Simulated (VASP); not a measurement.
H3BrO in VASP 6.6.1, single-point calculation

INCAR

```
LREAL = .FALSE.
EDIFF = 1E-7
IBRION = -1
LWAVE = .FALSE.
LCHARG = .FALSE.
NBANDS = 16
ISMEAR = 0
ISYM = 3
SIGMA = 0.3
NELM = 55
NSW = 0
LASPH = .TRUE.
ISIF = 2
ENCUT = 520
PREC = Accurate
GGA = PE
```

KPOINTS

```
KPOINTS created by Atomic Simulation Environment
0
Gamma
6 6 6
0 0 0
```

POSCAR

```
H  Br O
 1.0000000000000000
     3.0499404624999999   -2.3919229099999999    0.1374264827000000
     3.0499404624999999    2.3919229099999999    0.1374264827000000
    -1.3443444389999999    0.0000000000000000    3.6379214658999999
 H   Br  O
   3   1   1
Cartesian
  1.4539540624397675 -0.0000000000000000  1.3221270001433276
  2.0386054584590050 -0.8198595562893626  2.6162191842742946
  2.0386054584590054  0.8198595562893626  2.6162191842742946
 -1.4392838429078987  0.0000000000000000  3.6679864717408122
  2.1783013007924001 -0.0000000000000000  2.0337036526669401
```

The recommended PBE PAW datasets give the neutral cell 16 valence electrons.

Command

```
mpirun -np 1 vasp_std
```

OSZICAR

```
N       E                     dE             d eps       ncg     rms          rms(c)
DAV:   1     0.586813625387E+02    0.58681E+02   -0.72563E+03  2176   0.869E+02
DAV:   2    -0.174066692671E+02   -0.76088E+02   -0.70650E+02  2976   0.185E+02
DAV:   3    -0.214066459478E+02   -0.40000E+01   -0.39877E+01  2688   0.411E+01
DAV:   4    -0.214290282195E+02   -0.22382E-01   -0.22381E-01  2848   0.364E+00
DAV:   5    -0.214291707668E+02   -0.14255E-03   -0.14255E-03  2752   0.271E-01
```

Standard output (part)

```
POSCAR found type information on POSCAR H BrO
 POSCAR found :  3 types and       5 ions
 LDA part: xc-table for (Slater+PW92), standard interpolation
 POSCAR, INCAR and KPOINTS ok, starting setup
 WAVECAR not read
 entering main loop
|                     _     ____    _    _    _____     _                     |
|                    | |   | |_) | | |  | | | |  __    | |                    |
|                    |_|   |  _ <  | |  | | | | |_ |   |_|                    |
|                     _    | |_) | | |__| | | |__| |    _                     |
|     internal error in CHECK_FULL_KPOINTS: KPOINTS_FULL not properly         |
|     initialised                                                             |
|     If you are not a developer, you should not encounter this problem.      |
|     Please submit a bug report.                                             |
```

VASP stopped with an error.

The run took about 15 s on one core of a shared host (Intel Xeon Platinum 8488C) and held 0.17 GiB at most.
